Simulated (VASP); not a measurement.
# NbRu in VASP: further runs

The runs below take NbRu through single point, with PBEsol.

All numbers are computed with VASP 6.6.1; they aren't measurements. Logs are shortened: lines on timing, memory, paths and dates and some standing lists are left out, and cuts for length are marked.

### 1 The cell of the first run

It takes space group Pm-3m (No. 221, cubic). Conventional cell: a = 3.226 Å, b = 3.226 Å, c = 3.226 Å, α = 90.00°, β = 90.00°, γ = 90.00°. Within 3.7 Å of Nb (site symmetry m-3m) lie 8 Ru at 2.79 Å and 6 Nb at 3.23 Å. Ru (site symmetry m-3m) has 8 Nb at 2.79 Å and 6 Ru at 3.23 Å within 3.7 Å.

### 2 Single point, PBEsol (volume scaled by 1.04)

INCAR

```
SYSTEM = NbRu
ALGO = Normal
EDIFF = 1E-6
ENCUT = 520
GGA = PS
ISIF = 2
ISMEAR = -1
LASPH = .TRUE.
LCHARG = .FALSE.
LREAL = .FALSE.
LWAVE = .FALSE.
NBANDS = 20
NELM = 60
PREC = Accurate
SIGMA = 0.03
```

KPOINTS

```
k-points
0
G
  11 11 11
  0 0 0
```

POSCAR

```
NbRu
1.0
    3.2258995418      0.0000000000      0.0000000000
    0.0000000000      3.2258995418      0.0000000000
    0.0000000000      0.0000000000      3.2258995418
Nb Ru
1 1
Direct
    0.0000000000      0.0000000000      0.0000000000
    0.5000000000      0.5000000000      0.5000000000
```

Potentials or basis: VASP PAW PBE potentials, release 64 (Nb_sv, Ru_pv).

Started as:

```
$ cat potpaw_PBE.64/Nb_sv/POTCAR potpaw_PBE.64/Ru_pv/POTCAR > POTCAR
$ mpirun -np 1 vasp_std > vasp.out
```

OUTCAR:

```text
SYSTEM = NbRu
   EDIFF = 1E-6
   ENCUT = 520
   GGA = PS
   ISIF = 2
   ISMEAR = -1
   LASPH = .TRUE.
   LREAL = .FALSE.
   NELM = 60
   PREC = Accurate

 ion  position               nearest neighbor table
   1  0.000  0.000  0.000-   2 2.79   2 2.79   2 2.79   2 2.79   2 2.79   2 2.79   2 2.79   2 2.79

   2  0.500  0.500  0.500-   1 2.79   1 2.79   1 2.79   1 2.79   1 2.79   1 2.79   1 2.79   1 2.79

  LATTYP: Found a simple cubic cell.
 ALAT       =     3.2258995418

  Lattice vectors:

 A1 = (   3.2258995418,   0.0000000000,   0.0000000000)
 A2 = (   0.0000000000,   3.2258995418,   0.0000000000)
 A3 = (   0.0000000000,   0.0000000000,   3.2258995418)

Analysis of symmetry for initial positions (statically):
=====================================================================
 Subroutine PRICEL returns:
 Original cell was already a primitive cell.

 Routine SETGRP: Setting up the symmetry group for a
 simple cubic supercell.

 Subroutine GETGRP returns: Found 48 space group operations
 (whereof 48 operations were pure point group operations)
 out of a pool of 48 trial point group operations.

The static configuration has the point symmetry O_h .

Analysis of symmetry for dynamics (positions and initial velocities):
=====================================================================
 Subroutine PRICEL returns:
 Original cell was already a primitive cell.

 Routine SETGRP: Setting up the symmetry group for a
 simple cubic supercell.

 Subroutine GETGRP returns: Found 48 space group operations
 (whereof 48 operations were pure point group operations)
 out of a pool of 48 trial point group operations.

The dynamic configuration has the point symmetry O_h .

 Subroutine INISYM returns: Found 48 space group operations
 (whereof 48 operations are pure point group operations),
 and found     1 'primitive' translations

----------------------------------------------------------------------------------------

                                     Primitive cell

  volume of cell :      33.5701

  direct lattice vectors                    reciprocal lattice vectors
     3.225899542  0.000000000  0.000000000     0.309991054  0.000000000  0.000000000
     0.000000000  3.225899542  0.000000000     0.000000000  0.309991054  0.000000000
     0.000000000  0.000000000  3.225899542     0.000000000  0.000000000  0.309991054

  length of vectors
[... 72 lines left out ...]
 SYSTEM =  NbRu
   PREC   = accura    normal or accurate (medium, high low for compatibility)
   ISTART =      0    job   : 0-new  1-cont  2-samecut
   ICHARG =      2    charge: 1-file 2-atom 10-const
   ISPIN  =      1    spin polarized calculation?
   LNONCOLLINEAR =      F non collinear calculations
   LSORBIT =      F    spin-orbit coupling
   LASPH  =      T    aspherical Exc in radial PAW
   ENCUT  =  520.0 eV  38.22 Ry    6.18 a.u.   6.00  6.00  6.00*2*pi/ulx,y,z
   NELM   =     60;   NELMIN=  2; NELMDL= -5     # of ELM steps
   EDIFF  = 0.1E-05   stopping-criterion for ELM
   LREAL  =      F    real-space projection
   EDIFFG = 0.1E-04   stopping-criterion for IOM
   NSW    =      0    number of steps for IOM
   IBRION =     -1    ionic relax: 0-MD 1-quasi-New 2-CG
   NFREE  =      0    steps in history (QN), initial steepest desc. (CG)
   ISIF   =      2    stress and relaxation
   ISYM   =      2    0-nonsym 1-usesym 2-fastsym
   POTIM  = 0.5000    time-step for ionic-motion
   TEBEG  =    0.0;   TEEND  =   0.0 temperature during run
   PSTRESS=    0.0 pullay stress
   NELECT =      27.0000    total number of electrons
   NUPDOWN=      -1.0000    fix difference up-down
   EMIN   =  10.00;   EMAX   =-10.00  energy-range for DOS
   EFERMI =   0.00;   METHOD = LEGACY
   ISMEAR =    -1;   SIGMA  =   0.03  broadening in eV -4-tet -1-fermi 0-gaus
   EFERMI_NEDOS =   21; number of points for ismear=-14 and -15
   IALGO  =     38    algorithm
   IMIX   =      4    mixing-type and parameters
     AMIX     =   0.40;   BMIX     =  1.00
     AMIX_MAG =   1.60;   BMIX_MAG =  1.00
  volume/ion in A,a.u.               =      16.79       113.27
  Fermi-wavevector in a.u.,A,eV,Ry     =   1.522458  2.877028 31.536639  2.317878
  Thomas-Fermi vector in A             =   2.631034
   LORBIT       =      0    0 simple, 1 ext, 2 COOP (PROOUT), +10 PAW based schemes
   GGA     = PS    functional components
   LHFCALC =     F    Hartree Fock is set to
   AEXX    =    0.0000 exact exchange contribution
   IVDW    =     0    specifies the selected vdW correction
   LEPSILON=     F    determine dielectric tensor
   LRPA    =     F    only Hartree local field effects (RPA)
 non-spin polarized calculation
  energy-cutoff  :      520.00
  volume of cell :       33.57
 maximum number of plane-waves:       920
 NGX is ok and might be reduce to    24
   NGX = 11   NGY = 11   NGZ = 11

 number of electron      27.0000008 magnetization

 Free energy of the ion-electron system (eV)
  ---------------------------------------------------
  ext. energy  EPLUGINS =         0.00000000
  ---------------------------------------------------
  free energy    TOTEN  =       -21.27464722 eV

  energy without entropy =      -21.26492419  energy(sigma->0) =      -21.26978571

 E-fermi :  11.5706     XC(G=0): -13.0136

 val. band max:       11.5640951201   @ k =   0.4545   0.3636   0.3636
 cond. band min:      11.5716810903   @ k =   0.3636   0.1818   0.0000
 fundamental gap:      0.0075859702
 Fermi energy:        11.5706426573

 k-point     1 :       0.0000    0.0000    0.0000
  band No.  band energies     occupation
      1     -44.0014      2.00000
      2     -31.3832      2.00000
      3     -31.3832      2.00000
      4     -31.3832      2.00000
      5     -19.8913      2.00000
      6     -19.8913      2.00000
[... 541 lines left out ...]
     19      17.3591      0.00000
     20      22.3526      0.00000

 [... further k-points ...]
[... 5 lines left out ...]
  --------------------------------------------------------------------------------------
  -------------------------------------------------------------------------------------
  Total       -3.7057239     -3.7057239     -3.7057239      0.0000000     -0.0000000      0.0000000
  in kB     -176.8606113   -176.8606113   -176.8606113      0.0000000     -0.0000000      0.0000000
  external PRESSURE =    -176.8606113 kB  Pullay stress =       0.0000000 kB

 VOLUME and BASIS-vectors are now :
 -----------------------------------------------------------------------------
  energy-cutoff  :      520.00
  volume of cell :       33.57
      direct lattice vectors                 reciprocal lattice vectors
     3.225899542  0.000000000  0.000000000     0.309991054  0.000000000  0.000000000
     0.000000000  3.225899542  0.000000000     0.000000000  0.309991054  0.000000000
     0.000000000  0.000000000  3.225899542     0.000000000  0.000000000  0.309991054

 POSITION                                       TOTAL-FORCE (eV/Angst)
 -----------------------------------------------------------------------------------
      0.00000      0.00000      0.00000         0.000000      0.000000      0.000000
      1.61295      1.61295      1.61295         0.000000      0.000000      0.000000
 -----------------------------------------------------------------------------------
    total drift:                                0.000000      0.000000     -0.000000

  FREE ENERGIE OF THE ION-ELECTRON SYSTEM (eV)
  ---------------------------------------------------
  free  energy   TOTEN  =       -21.2746472226 eV

  energy  without entropy=      -21.2649241913  energy(sigma->0) =      -21.26978571
```

OSZICAR:

```text
N       E                     dE             d eps       ncg     rms          rms(c)
DAV:   1     0.290482931608E+03    0.29048E+03   -0.15781E+04  2240   0.141E+03
DAV:   2    -0.117745666787E+02   -0.30226E+03   -0.29579E+03  2484   0.494E+02
DAV:   3    -0.222621517456E+02   -0.10488E+02   -0.10023E+02  3416   0.853E+01
DAV:   4    -0.227027523691E+02   -0.44060E+00   -0.43736E+00  3012   0.135E+01
DAV:   5    -0.227194880863E+02   -0.16736E-01   -0.16727E-01  3428   0.257E+00    0.116E+01
DAV:   6    -0.214201366205E+02    0.12994E+01   -0.24653E+00  3180   0.149E+01    0.351E+00
DAV:   7    -0.212743974604E+02    0.14574E+00   -0.62140E-01  3556   0.679E+00    0.125E+00
DAV:   8    -0.212772378225E+02   -0.28404E-02   -0.40100E-02  2668   0.179E+00    0.593E-01
DAV:   9    -0.212755688747E+02    0.16689E-02   -0.35428E-02  3096   0.111E+00    0.258E-01
DAV:  10    -0.212746512030E+02    0.91767E-03   -0.42698E-03  3392   0.440E-01    0.410E-02
DAV:  11    -0.212746490790E+02    0.21240E-05   -0.12558E-04  2996   0.105E-01    0.162E-02
DAV:  12    -0.212746468543E+02    0.22247E-05   -0.93439E-06  3056   0.248E-02    0.528E-03
DAV:  13    -0.212746472226E+02   -0.36828E-06   -0.46731E-07  1820   0.679E-03
   1 F= -.21274647E+02 E0= -.21269786E+02  d E =-.972303E-02
```

stdout:

```text
POSCAR found type information on POSCAR NbRu
 POSCAR found :  2 types and       2 ions
 scaLAPACK will be used
 -----------------------------------------------------------------------------
|                                                                             |
|                                                                             |
|     You enforced a specific xc type in the INCAR file but a different       |
|     I HOPE YOU KNOW WHAT YOU ARE DOING!                                     |
|                                                                             |
 -----------------------------------------------------------------------------

 LDA part: xc-table for (Slater+PW92), standard interpolation
 POSCAR, INCAR and KPOINTS ok, starting setup
 FFT: planning ... GRIDC
 FFT: planning ... GRID_SOFT
 FFT: planning ... GRID
 WAVECAR not read
 entering main loop
```

Run time: 16 s. Hardware: 1 thread of Intel Xeon 6975P-C, shared host; peak memory 0.17 GiB.

What came out:

```yaml
Free_energy: -21.2746 eV
Pressure: -17.7 GPa
```

Levels at points of the mesh, in eV from the Fermi level:
```
           k point  band 11  band 12  band 13  band 14  band 15  band 16
(0.00, 0.00, 0.00)    -2.14    -2.14    -2.14     0.78     0.78     3.19
```

Caveat: the PAW data sets were made with another functional, which shifts forces and pressure a little.

### 3 Single point, PBEsol (volume scaled by 1.06)

INCAR

```
SYSTEM = NbRu
ALGO = Normal
EDIFF = 1E-7
ENCUT = 520
GGA = PS
ISIF = 2
ISMEAR = -1
LASPH = .True.
LCHARG = .True.
LELF = .True.
LREAL = .False.
LVHAR = .True.
LWAVE = .False.
NBANDS = 20
NELM = 100
PREC = Accurate
SIGMA = 0.03
```

KPOINTS

```
k-points
0
Gamma
  11 11 11
  0 0 0
```

POSCAR

```
NbRu
1.0
    3.2464472266      0.0000000000      0.0000000000
    0.0000000000      3.2464472266      0.0000000000
    0.0000000000      0.0000000000      3.2464472266
Nb Ru
1 1
Direct
    0.0000000000      0.0000000000      0.0000000000
    0.5000000000      0.5000000000      0.5000000000
```

Potentials or basis: VASP PAW PBE potentials, release 64 (Nb_sv, Ru_pv).

Started as:

```
$ cat potpaw_PBE.64/Nb_sv/POTCAR potpaw_PBE.64/Ru_pv/POTCAR > POTCAR
$ mpirun -np 1 vasp_std > vasp.out
```

Run time: 16 s. Hardware: 1 thread of Intel Xeon 6975P-C, shared host; peak memory 0.16 GiB.

It converged, with:

* Free energy: -21.1972 eV
* Pressure: -20.9 GPa

Levels at points of the mesh, in eV from the Fermi level:
| k point | band 10 | band 11 | band 12 | band 13 | band 14 | band 15 | band 16 | band 17 |
| --- | --- | --- | --- | --- | --- | --- | --- | --- |
| (0.00, 0.00, 0.00) | -5.20 | -2.09 | -2.09 | -2.09 | 0.77 | 0.77 | 3.10 | 3.10 |

Caveat: the PAW data sets were made with another functional, which shifts forces and pressure a little.

### 4 Single point, PBEsol (equal xy, yz and zx shear strains of -2 %)

INCAR

```
ALGO = Normal
EDIFF = 1E-7
ENCUT = 520
GGA = PS
ISIF = 2
ISMEAR = -1
LASPH = T
LCHARG = F
LREAL = F
LWAVE = F
NBANDS = 20
NELM = 80
PREC = Accurate
SIGMA = 0.03
```

KPOINTS

```
k-points
0
Gamma
  11 11 11
```

POSCAR

```
NbRu
1.0
    3.1840000000     -0.0318400000     -0.0318400000
   -0.0318400000      3.1840000000     -0.0318400000
   -0.0318400000     -0.0318400000      3.1840000000
Nb Ru
1 1
Direct
    0.0000000000      0.0000000000      0.0000000000
    0.5000000000      0.5000000000      0.5000000000
```

Started as:

```
$ cat potpaw_PBE.64/Nb_sv/POTCAR potpaw_PBE.64/Ru_pv/POTCAR > POTCAR
$ mpirun -np 1 vasp_std > vasp.out
```

Wall time 30 s (1 thread of Intel Xeon 6975P-C (Granite Rapids), shared host); peak memory 0.21 GiB.

Results (log left out):

```
Free energy : -21.3797 eV
Pressure    : -10.0 GPa
```

Stress tensor (GPa, compression positive):
```
-9.95  1.35  1.35
 1.35 -9.95  1.35
 1.35  1.35 -9.95
```

Levels at points of the mesh, in eV from the Fermi level:
```
           k point  band 9  band 10  band 11  band 12  band 13  band 14  band 15  band 16  band 17  band 18
(0.00, 0.00, 0.00)   -5.65    -5.65    -2.53    -2.15    -2.15     0.84     0.84     3.24     3.24     3.65
```

Caveat: the cell differs from its parent crystal (equal xy, yz and zx shear strains of -2 %); the PAW data sets were made with another functional, which shifts forces and pressure a little.

### 5 Single point, PBEsol (equal xy, yz and zx shear strains of -1 %)

INCAR

```
SYSTEM = NbRu
PREC     = Accurate       ! precision mode
ENCUT    = 520            ! plane-wave cutoff, eV
EDIFF    = 1E-6           ! SCF threshold, eV
ISMEAR   = -1             ! smearing method
SIGMA    = 0.03           ! smearing width, eV
LREAL    = .False.        ! projectors in reciprocal space
LASPH    = .True.         ! aspherical terms in the spheres
NELM     = 80             ! most SCF steps
ALGO     = Normal         ! electronic algorithm
ISIF     = 2              ! what is computed and relaxed
LWAVE    = .False.        ! write WAVECAR
LCHARG   = .True.         ! write CHGCAR
GGA      = PS             ! functional
LELF     = .True.         ! ELF
LVHAR    = .True.       
NBANDS   = 20             ! bands
```

KPOINTS

```
regular mesh
0
Gamma
  11 11 11
  0 0 0
```

POSCAR

```
NbRu
1.0
    3.1840000000     -0.0159200000     -0.0159200000
   -0.0159200000      3.1840000000     -0.0159200000
   -0.0159200000     -0.0159200000      3.1840000000
Nb Ru
1 1
Direct
    0.0000000000      0.0000000000      0.0000000000
    0.5000000000      0.5000000000      0.5000000000
```

Started as:

```
$ cat potpaw_PBE.64/Nb_sv/POTCAR potpaw_PBE.64/Ru_pv/POTCAR > POTCAR
$ mpirun -np 1 vasp_std > vasp.out
```

Wall time 29 s (1 thread of Intel Xeon 6975P-C (Granite Rapids), shared host); peak memory 0.2 GiB.

Results (log left out):

```yaml
Free_energy: -21.3854 eV
Pressure: -10.2 GPa
```

Stress tensor (GPa, compression positive):
```
-10.16   0.67   0.67
  0.67 -10.16   0.67
  0.67   0.67 -10.16
```

Levels at points of the mesh, in eV from the Fermi level:
```csv
k point,band 11,band 12,band 13,band 14,band 15,band 16
"(0.00, 0.00, 0.00)",-2.39,-2.20,-2.20,0.82,0.82,3.31
```

Caveat: the cell differs from its parent crystal (equal xy, yz and zx shear strains of -1 %); the PAW data sets were made with another functional, which shifts forces and pressure a little.

### 6 Single point, PBEsol (equal xy, yz and zx shear strains of +1 %)

INCAR

```
PREC = Accurate
ENCUT = 520
EDIFF = 1E-6
ISMEAR = -1
SIGMA = 0.03
LREAL = F
LASPH = T
NELM = 100
ALGO = Normal
ISIF = 2
LWAVE = F
LCHARG = T
GGA = PS
LELF = T
LVHAR = T
NBANDS = 20
```

KPOINTS

```
regular mesh
0
Gamma
  11 11 11
```

POSCAR

```
NbRu
1.0
    3.1840000000      0.0159200000      0.0159200000
    0.0159200000      3.1840000000      0.0159200000
    0.0159200000      0.0159200000      3.1840000000
Nb Ru
1 1
Direct
    0.0000000000      0.0000000000      0.0000000000
    0.5000000000      0.5000000000      0.5000000000
```

Potentials or basis: VASP PAW PBE potentials, release 64 (Nb_sv, Ru_pv).

Started as:

```
$ cat potpaw_PBE.64/Nb_sv/POTCAR potpaw_PBE.64/Ru_pv/POTCAR > POTCAR
$ mpirun -np 1 vasp_std > vasp.out
```

It took 28 s on 1 thread of Intel Xeon 6975P-C (Granite Rapids), shared host; peak memory 0.21 GiB.

It converged, with:

```yaml
Free_energy: -21.3855 eV
Pressure: -10.2 GPa
```

Stress tensor (GPa, compression positive):
```
-10.16  -0.61  -0.61
 -0.61 -10.16  -0.61
 -0.61  -0.61 -10.16
```

Levels at points of the mesh, in eV from the Fermi level:
```tsv
k point	band 10	band 11	band 12	band 13	band 14	band 15	band 16	band 17
(0.00, 0.00, 0.00)	-5.65	-2.33	-2.33	-2.14	0.82	0.82	3.24	3.44
```

Caveat: the cell differs from its parent crystal (equal xy, yz and zx shear strains of +1 %); the PAW data sets were made with another functional, which shifts forces and pressure a little.

### 7 The runs side by side

| cell | gap on the mesh (eV) | pressure (GPa) |
| --- | --- | --- |
| a = 3.226 Å, 2 atoms | none | -17.7 |
| a = 3.246 Å, 2 atoms | none | -20.9 |
| a = 3.184 Å, angles 91.1°, 2 atoms | none | -10.0 |
| a = 3.184 Å, angles 90.6°, 2 atoms | none | -10.2 |
| a = 3.184 Å, angles 89.4°, 2 atoms | none | -10.2 |

Alike in all rows: task single point; level PBEsol; potentials or basis VASP PAW PBE potentials, release 64 (Nb_sv, Ru_pv); no spin polarisation; k mesh 11 × 11 × 11; cutoff (eV) 520; smearing fermi-dirac 0.03 eV.

Caveats: the PAW data sets were made with another functional, which shifts forces and pressure a little.

Absolute energies hang on the potentials; compare differences alone.
